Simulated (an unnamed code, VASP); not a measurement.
**Mg8ClF15 (a cell with a defect) in VASP and in the unnamed code**

The input INCAR:

```
SYSTEM = Mg8ClF15
  PREC = Accurate
  ENCUT = 520
  EDIFF = 1E-8
  ISMEAR = -1
  SIGMA = 0.01
  LREAL = Auto
  LASPH = .TRUE.
  NELM = 100
  ALGO = Fast
  ISIF = 2
  LWAVE = .FALSE.
  LCHARG = .FALSE.
  GGA = PE
  LEFG = .TRUE.
  NBANDS = 82
```

KPOINTS

```
Automatic mesh
0
G
  3 3 3
  0 0 0
```

POSCAR

```
Mg8ClF15
1.0
    0.0000000000      5.0123390000      5.0123390000
    5.0123390000      0.0000000000      5.0123390000
    5.0123390000      5.0123390000      0.0000000000
Mg Cl F
8 1 15
Direct
    0.5000000000      0.0000000000      0.0000000000
    0.0000000000      0.5000000000      0.5000000000
    0.0000000000      0.0000000000      0.5000000000
    0.5000000000      0.5000000000      0.0000000000
    0.0000000000      0.5000000000      0.0000000000
    0.5000000000      0.0000000000      0.5000000000
    0.0000000000      0.0000000000      0.0000000000
    0.5000000000      0.5000000000      0.5000000000
    0.3300365000      0.5098905000      0.8300365000
    0.8300365000      0.0098905000      0.3300365000
    0.5098905000      0.8300365000      0.3300365000
    0.0098905000      0.3300365000      0.8300365000
    0.8300365000      0.3300365000      0.5098905000
    0.3300365000      0.8300365000      0.0098905000
    0.3300365000      0.3300365000      0.3300365000
    0.8300365000      0.8300365000      0.8300365000
    0.1699635000      0.1699635000      0.1699635000
    0.6699635000      0.6699635000      0.6699635000
    0.6699635000      0.1699635000      0.9901095000
    0.1699635000      0.6699635000      0.4901095000
    0.9901095000      0.6699635000      0.1699635000
    0.4901095000      0.1699635000      0.6699635000
    0.1699635000      0.9901095000      0.6699635000
    0.6699635000      0.4901095000      0.1699635000
```

Input for the unnamed code:

```yaml
crystal:
  lattice:
    - [0.0, 5.012339, 5.012339]
    - [5.012339, 0.0, 5.012339]
    - [5.012339, 5.012339, 0.0]
  atoms:
    - { symbol: Mg, position: [0.5, 0.0, 0.0] }
    - { symbol: Mg, position: [0.0, 0.5, 0.5] }
    - { symbol: Mg, position: [0.0, 0.0, 0.5] }
    - { symbol: Mg, position: [0.5, 0.5, 0.0] }
    - { symbol: Mg, position: [0.0, 0.5, 0.0] }
    - { symbol: Mg, position: [0.5, 0.0, 0.5] }
    - { symbol: Mg, position: [0.0, 0.0, 0.0] }
    - { symbol: Mg, position: [0.5, 0.5, 0.5] }
    - { symbol: Cl, position: [0.3300365, 0.5098905, 0.8300365] }
    - { symbol: F, position: [0.8300365, 0.0098905, 0.3300365] }
    - { symbol: F, position: [0.5098905, 0.8300365, 0.3300365] }
    - { symbol: F, position: [0.0098905, 0.3300365, 0.8300365] }
    - { symbol: F, position: [0.8300365, 0.3300365, 0.5098905] }
    - { symbol: F, position: [0.3300365, 0.8300365, 0.0098905] }
    - { symbol: F, position: [0.3300365, 0.3300365, 0.3300365] }
    - { symbol: F, position: [0.8300365, 0.8300365, 0.8300365] }
    - { symbol: F, position: [0.1699635, 0.1699635, 0.1699635] }
    - { symbol: F, position: [0.6699635, 0.6699635, 0.6699635] }
    - { symbol: F, position: [0.6699635, 0.1699635, 0.9901095] }
    - { symbol: F, position: [0.1699635, 0.6699635, 0.4901095] }
    - { symbol: F, position: [0.9901095, 0.6699635, 0.1699635] }
    - { symbol: F, position: [0.4901095, 0.1699635, 0.6699635] }
    - { symbol: F, position: [0.1699635, 0.9901095, 0.6699635] }
    - { symbol: F, position: [0.6699635, 0.4901095, 0.1699635] }
kpoints:
  mp_grid: { grid: [3, 3, 3] }
scf:
  occupations: { method: fermi_dirac, width: 0.01 }
hamiltonian:
  xc: pbe
  pseudopotentials: { kind: paw }
output:
  forces: true
  stress: true
  populations: true
  efg:
    quadrupole_moments_barn: { Mg: 0.1994, Cl: -0.08112 }
    contact_densities: true
```

Alike in both runs: task electric field gradients; functional PBE; k mesh 3 × 3 × 3; occupations fermi-dirac, width 0.01 eV; no spin polarisation.

```csv
,VASP,unnamed code
version,VASP 6.6.1,unnamed code
potentials or method,"VASP PAW PBE potentials, release 64 (Mg, Cl, F)","plane-wave PAW, scalar-relativistic"
plane-wave cutoff (eV),520,420
valence electrons in the cell,128,192
```

The unnamed code gave:

* gap on the k mesh at the Fermi level (eV): 6.32
* pressure (GPa): 8.7
* largest component of the traceless stress (GPa): 2.61
* rms of the force components (eV/Å): 0.929
* Vzz of the field gradient on the site that differs most (V/Å²): -19.4

Task: Estimate VASP's values.

Result: gap on the k mesh at the Fermi level (eV): 6.31; pressure (GPa): 7.8; largest component of the traceless stress (GPa): 2.65; rms of the force components (eV/Å): 0.942; Vzz of the field gradient on the site that differs most (V/Å²): -26.1.

Atom by atom the forces differ by 0.014 eV/Å (rms over components). The two sets of potentials don't hold the same shells in valence.

PBE gaps usually lie below the measured ones, often by a third to a half.

Time and hardware:

|  | VASP | unnamed code |
| --- | --- | --- |
| wall time | not given | 16 s |
| run on | 1 core | 1 thread |
| processor | Intel Xeon Platinum 8488C (Sapphire Rapids) | Intel Xeon Platinum 8488C (Sapphire Rapids) |
| launch command | `mpirun -np 1 vasp_std > vasp.out` | `dft run input.yaml --threads 1 --pin off --max-ram 2560MiB --backend cpu --events-out ev --progress --plain --runs-dir out` |

Each time is that of a single run on a shared host, so it is rough. A time includes anything else that the run computed. The unnamed code was a development build. These times show the scale of the cost.
